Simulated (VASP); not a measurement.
# InAg3 (P-6m2) in VASP: a series of runs, part 2 of 2

VASP 6.6.1. The steps go on from the part before.

## 5. Single point, PBEsol

The input, INCAR:

```
SYSTEM = InAg3
PREC = Accurate
ENCUT = 520
EDIFF = 1E-6
ISMEAR = -1
SIGMA = 0.05
LREAL = .False.
LASPH = .True.
NELM = 60
ALGO = Fast
ISIF = 2
LWAVE = .False.
LCHARG = .False.
GGA = PS
NBANDS = 31
```

The input, KPOINTS:

```
Automatic mesh
0
Gamma
  10 10 3
  0 0 0
```

The input, POSCAR:

```
InAg3
1.0
    3.0855157923      0.0000000000      0.0000000000
   -1.5427578962      2.6721350599      0.0000000000
    0.0000000000      0.0000000000      9.4732590000
In Ag
1 3
Direct
    0.0000000000      0.0000000000      0.0000000000
    0.3333333333      0.6666666667      0.7468050000
    0.3333333333      0.6666666667      0.2531950000
    0.0000000000      0.0000000000      0.5000000000
```

Potentials or basis: VASP PAW PBE potentials, release 64 (In_d, Ag).

The run is started by

```console
$ cat potpaw_PBE.64/In_d/POTCAR potpaw_PBE.64/Ag/POTCAR > POTCAR
$ mpirun -np 1 vasp_std > vasp.out
```

OUTCAR:

```text
SYSTEM = InAg3
   PREC = Accurate
   ENCUT = 520
   EDIFF = 1E-6
   ISMEAR = -1
   LREAL = .False.
   LASPH = .True.
   NELM = 60
   ISIF = 2
   GGA = PS

 ion  position               nearest neighbor table
   1  0.000  0.000  0.000-   2 2.99   3 2.99   2 2.99   3 2.99   2 2.99   3 2.99
   2  0.333  0.667  0.747-   4 2.94   4 2.94   4 2.94   1 2.99   1 2.99   1 2.99
   3  0.333  0.667  0.253-   4 2.94   4 2.94   4 2.94   1 2.99   1 2.99   1 2.99
   4  0.000  0.000  0.500-   2 2.94   3 2.94   2 2.94   3 2.94   2 2.94   3 2.94

  LATTYP: Found a hexagonal cell.
 ALAT       =     3.0855157923
 C/A-ratio  =     3.0702351366

  Lattice vectors:

 A1 = (   3.0855157923,   0.0000000000,   0.0000000000)
 A2 = (  -1.5427578962,   2.6721350599,   0.0000000000)
 A3 = (   0.0000000000,   0.0000000000,   9.4732590000)

Analysis of symmetry for initial positions (statically):
=====================================================================
 Subroutine PRICEL returns:
 Original cell was already a primitive cell.

 Routine SETGRP: Setting up the symmetry group for a
 hexagonal supercell.

 Subroutine GETGRP returns: Found 12 space group operations
 (whereof 12 operations were pure point group operations)
 out of a pool of 24 trial point group operations.

The static configuration has the point symmetry D_3h.

Analysis of symmetry for dynamics (positions and initial velocities):
=====================================================================
 Subroutine PRICEL returns:
 Original cell was already a primitive cell.

 Routine SETGRP: Setting up the symmetry group for a
 hexagonal supercell.

 Subroutine GETGRP returns: Found 12 space group operations
 (whereof 12 operations were pure point group operations)
 out of a pool of 24 trial point group operations.

The dynamic configuration has the point symmetry D_3h.

[... 113 lines left out ...]
   NELECT =      46.0000    total number of electrons
   NUPDOWN=      -1.0000    fix difference up-down
   EMIN   =  10.00;   EMAX   =-10.00  energy-range for DOS
   EFERMI =   0.00;   METHOD = LEGACY
   ISMEAR =    -1;   SIGMA  =   0.05  broadening in eV -4-tet -1-fermi 0-gaus
   EFERMI_NEDOS =   21; number of points for ismear=-14 and -15
   IALGO  =     68    algorithm
   IMIX   =      4    mixing-type and parameters
     AMIX     =   0.40;   BMIX     =  1.00
     AMIX_MAG =   1.60;   BMIX_MAG =  1.00
  volume/ion in A,a.u.               =      19.53       131.77
  Fermi-wavevector in a.u.,A,eV,Ry     =   1.372247  2.593171 25.620606  1.883061
  Thomas-Fermi vector in A             =   2.497871
   LORBIT       =      0    0 simple, 1 ext, 2 COOP (PROOUT), +10 PAW based schemes
   GGA     = PS    functional components
   LHFCALC =     F    Hartree Fock is set to
   AEXX    =    0.0000 exact exchange contribution
   IVDW    =     0    specifies the selected vdW correction
   LEPSILON=     F    determine dielectric tensor
   LRPA    =     F    only Hartree local field effects (RPA)
 non-spin polarized calculation
 RMM-DIIS sequential band-by-band and
  energy-cutoff  :      520.00
  volume of cell :       78.11
 maximum number of plane-waves:      2118
 NGX is ok and might be reduce to    24
   NGX = 11   NGY = 11   NGZ = 35

 number of electron      46.0000018 magnetization

 Free energy of the ion-electron system (eV)
  ---------------------------------------------------
  ext. energy  EPLUGINS =         0.00000000
  ---------------------------------------------------
  free energy    TOTEN  =       -12.70099501 eV

  energy without entropy =      -12.69337957  energy(sigma->0) =      -12.69718729

 E-fermi :   7.7906     XC(G=0): -11.6996

 val. band max:        7.7753782282   @ k =   0.2000   0.1000   0.3333
 cond. band min:       7.8728380468   @ k =   0.4000   0.0000   0.0000
 fundamental gap:      0.0974598186
 Fermi energy:         7.7906057307

 k-point     1 :       0.0000    0.0000    0.0000
  band No.  band energies     occupation
      1      -7.2043      2.00000
      2      -7.1373      2.00000
      3      -7.1373      2.00000
      4      -6.7536      2.00000
      5      -6.7536      2.00000
      6      -1.8265      2.00000
[... 805 lines left out ...]
     30      15.8217      0.00000
     31      16.2186      0.00000

 [... further k-points ...]
[... 5 lines left out ...]
  --------------------------------------------------------------------------------------
  -------------------------------------------------------------------------------------
  Total       -2.8654083     -2.8654083     -2.9799631      0.0000000     -0.0000000      0.0000000
  in kB      -58.7775543    -58.7775543    -61.1273936      0.0000000     -0.0000000      0.0000000
  external PRESSURE =     -59.5608341 kB  Pullay stress =       0.0000000 kB

 VOLUME and BASIS-vectors are now :
 -----------------------------------------------------------------------------
  energy-cutoff  :      520.00
  volume of cell :       78.11
      direct lattice vectors                 reciprocal lattice vectors
     3.085515792  0.000000000  0.000000000     0.324094922  0.187116290  0.000000000
    -1.542757896  2.672135060  0.000000000     0.000000000  0.374232581  0.000000000
     0.000000000  0.000000000  9.473259000     0.000000000  0.000000000  0.105560293

 POSITION                                       TOTAL-FORCE (eV/Angst)
 -----------------------------------------------------------------------------------
      0.00000      0.00000      0.00000         0.000000     -0.000000      0.000000
     -0.00000      1.78142      7.07468        -0.000000     -0.000000     -0.184327
     -0.00000      1.78142      2.39858        -0.000000      0.000000      0.184327
      0.00000      0.00000      4.73663         0.000000     -0.000000      0.000000
 -----------------------------------------------------------------------------------
    total drift:                                0.000000     -0.000000     -0.000000

  FREE ENERGIE OF THE ION-ELECTRON SYSTEM (eV)
  ---------------------------------------------------
  free  energy   TOTEN  =       -12.7009950064 eV

  energy  without entropy=      -12.6933795679  energy(sigma->0) =      -12.69718729
```

OSZICAR:

```text
N       E                     dE             d eps       ncg     rms          rms(c)
DAV:   1     0.388192273155E+03    0.38819E+03   -0.22099E+04  1736   0.175E+03
DAV:   2     0.123259970750E+02   -0.37587E+03   -0.35229E+03  1764   0.431E+02
DAV:   3    -0.132337292053E+02   -0.25560E+02   -0.25085E+02  1981   0.115E+02
DAV:   4    -0.138448070436E+02   -0.61108E+00   -0.61056E+00  2010   0.165E+01
DAV:   5    -0.138699728464E+02   -0.25166E-01   -0.25165E-01  2518   0.352E+00    0.859E+00
RMM:   6    -0.127602673541E+02    0.11097E+01   -0.39467E+00  1833   0.125E+01    0.534E+00
RMM:   7    -0.127159413666E+02    0.44326E-01   -0.13124E-01  2110   0.324E+00    0.312E+00
RMM:   8    -0.127012763906E+02    0.14665E-01   -0.40613E-02  2132   0.143E+00    0.338E-01
RMM:   9    -0.127008894878E+02    0.38690E-03   -0.83407E-03  2515   0.880E-01    0.138E-01
RMM:  10    -0.127009809809E+02   -0.91493E-04   -0.18274E-03  2589   0.300E-01    0.178E-01
RMM:  11    -0.127010521214E+02   -0.71140E-04   -0.38477E-04  2587   0.126E-01    0.309E-01
RMM:  12    -0.127009916190E+02    0.60502E-04   -0.30795E-04  1998   0.141E-01    0.709E-02
RMM:  13    -0.127009951691E+02   -0.35501E-05   -0.51101E-05  2962   0.500E-02    0.608E-02
RMM:  14    -0.127009957245E+02   -0.55544E-06   -0.10441E-05  2110   0.193E-02    0.582E-02
RMM:  15    -0.127009950064E+02    0.71810E-06   -0.44857E-06  1541   0.152E-02
   1 F= -.12700995E+02 E0= -.12697187E+02  d E =-.761544E-02
```

stdout:

```text
POSCAR found type information on POSCAR InAg
 POSCAR found :  2 types and       4 ions
 scaLAPACK will be used
 -----------------------------------------------------------------------------
|                                                                             |
|                                                                             |
|     You enforced a specific xc type in the INCAR file but a different       |
|     I HOPE YOU KNOW WHAT YOU ARE DOING!                                     |
|                                                                             |
 -----------------------------------------------------------------------------

 LDA part: xc-table for (Slater+PW92), standard interpolation
 POSCAR, INCAR and KPOINTS ok, starting setup
 FFT: planning ... GRIDC
 FFT: planning ... GRID_SOFT
 FFT: planning ... GRID
 WAVECAR not read
 entering main loop
```

Wall time 56 s (1 thread of Intel Xeon Platinum 8488C (Sapphire Rapids), shared host); peak memory 0.22 GiB.

Results:

```
Free energy            : -12.7010 eV
Pressure               : -6.0 GPa
Largest force          : 0.184 eV/Å
Band gap on the k mesh : none (metal or under the smearing width)
```

Forces in eV/Å, atoms in the order of the input:
```
In   0.000  0.000  0.000
Ag   0.000  0.000 -0.184
Ag   0.000  0.000  0.184
Ag   0.000  0.000  0.000
```

Stress tensor (GPa, compression positive):
```
-5.88  0.00  0.00
 0.00 -5.88  0.00
 0.00  0.00 -6.11
```

Levels at points of the mesh, in eV from the Fermi level:
```csv
k point,band 21,band 22,band 23,band 24,band 25,band 26
"(0.00, 0.00, 0.00)",-3.64,-3.19,-3.19,-0.95,1.79,9.78
"(0.50, 0.00, 0.00)",-2.50,-2.15,-0.16,0.47,1.75,2.31
```

Caveat: the PAW data sets were made with another functional, which shifts forces and pressure a little.

## 6. Single point, PBEsol (volume scaled by 1.02)

The input, INCAR:

```
ALGO = Normal
EDIFF = 1E-7
ENCUT = 520
GGA = PS
ISIF = 2
ISMEAR = -1
LASPH = True
LCHARG = False
LREAL = False
LWAVE = False
NBANDS = 31
NELM = 80
PREC = Accurate
SIGMA = 0.05
```

The input, KPOINTS:

```
k-points
0
Gamma
  10 10 3
```

The input, POSCAR:

```
InAg3
1.0
    3.1059502672      0.0000000000      0.0000000000
   -1.5529751337      2.6898318343      0.0000000000
    0.0000000000      0.0000000000      9.5359976429
In Ag
1 3
Direct
    0.0000000000      0.0000000000      0.0000000000
    0.3333333333      0.6666666667      0.7468050000
    0.3333333333      0.6666666667      0.2531950000
    0.0000000000      0.0000000000      0.5000000000
```

Potentials or basis: VASP PAW PBE potentials, release 64 (In_d, Ag).

The run is started by

```console
$ cat potpaw_PBE.64/In_d/POTCAR potpaw_PBE.64/Ag/POTCAR > POTCAR
$ mpirun -np 1 vasp_std > vasp.out
```

Run time: 47 s. Hardware: 1 thread of Intel Xeon Platinum 8488C (Sapphire Rapids), shared host; peak memory 0.22 GiB.

It converged, with:

```
Free energy            : -12.6383 eV
Pressure               : -7.1 GPa
Largest force          : 0.187 eV/Å
Band gap on the k mesh : none (metal or under the smearing width)
```

Forces on the atoms (eV/Å):
```
In   0.000  0.000  0.000
Ag   0.000  0.000 -0.187
Ag   0.000  0.000  0.187
Ag   0.000  0.000  0.000
```

Stress tensor (GPa, compression positive):
```
-6.95  0.00  0.00
 0.00 -6.95  0.00
 0.00  0.00 -7.33
```

Levels at points of the mesh, in eV from the Fermi level:
| k point | band 20 | band 21 | band 22 | band 23 | band 24 | band 25 | band 26 | band 27 |
| --- | --- | --- | --- | --- | --- | --- | --- | --- |
| (0.00, 0.00, 0.00) | -3.60 | -3.60 | -3.17 | -3.17 | -0.89 | 1.73 | 9.65 | 9.72 |
| (0.50, 0.00, 0.00) | -2.91 | -2.48 | -2.12 | -0.12 | 0.48 | 1.71 | 2.27 | 5.28 |

Caveat: the PAW data sets were made with another functional, which shifts forces and pressure a little.

## 7. The runs side by side

```csv
cell,gap on the mesh (eV),pressure (GPa),largest force (eV/Å)
volume scaled by 0.94,none,-1.3,0.18
volume scaled by 0.96,none,-3.0,0.18
volume scaled by 0.98,none,-4.6,0.18
as given,none,-6.0,0.18
volume scaled by 1.02,none,-7.1,0.19
```

Alike in all rows: task single point; level PBEsol; potentials or basis VASP PAW PBE potentials, release 64 (In_d, Ag); no spin polarisation; k mesh 10 × 10 × 3; cutoff (eV) 520; smearing fermi-dirac 0.05 eV.

Caveats: the PAW data sets were made with another functional, which shifts forces and pressure a little.

Absolute energies hang on the potentials; compare differences alone.
